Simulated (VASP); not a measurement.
Wanted: the native input for a VASP 6.6.1 run.

* Task: single point
* Functional: PBE
* Potentials or basis: VASP PAW PBE potentials, release 64 (Pd, F)
* Cutoff: 520 eV
* k mesh: 12 × 12 × 1
* Occupations: gaussian, width 0.1 eV
* Spin: no spin polarisation
* Dipole correction: yes
* Further INCAR settings: ALGO = Fast; EDIFF = 1e-06; NBANDS = 26

The structure of Pd3F lies in POSCAR:

```
Pd3F
1.0
    2.7875943971      0.0000000000      0.0000000000
   -1.3937971985      2.4141275633      0.0000000000
    0.0000000000      0.0000000000     20.0521225872
Pd F
3 1
Direct
    0.6666666667      0.3333333333      0.1994801290
    0.3333333333      0.6666666667      0.3129873791
    0.0000000000      0.0000000000      0.4264946292
    0.5000000000      0.3333333333      0.5044613043
```

The cell isn't the ideal one: F over (3/6, 2/6) of the surface cell, its height relaxed.

One way to write it, as run:

INCAR

```
ALGO = Fast
DIPOL = 0.5 0.5 0.361
EDIFF = 1E-6
ENCUT = 520
GGA = PE
IDIPOL = 3
ISIF = 2
ISMEAR = 0
LASPH = True
LCHARG = False
LDIPOL = True
LREAL = False
LWAVE = False
NBANDS = 26
NELM = 100
PREC = Accurate
SIGMA = 0.1
```

KPOINTS

```
k-points
0
Gamma
  12 12 1
```

Potentials or basis: VASP PAW PBE potentials, release 64 (Pd, F).

Run with:

```sh
$ cat potpaw_PBE.64/Pd/POTCAR potpaw_PBE.64/F/POTCAR > POTCAR
$ mpirun -np 1 vasp_std > vasp.out
```

Results of the run:

| Item | Value |
| --- | --- |
| Largest force | 0.671 eV/Å |
| Band gap on the k mesh | none (metal or under the smearing width) |

Caveat: an odd number of electrons without spin polarisation forces a metal; a magnetic or distorted state may lie lower.

Wall time 4.2 min on 1 thread of Intel(R) Xeon(R) Platinum 8488C (Sapphire Rapids), with other jobs on the host, peak memory 0.42 GiB.
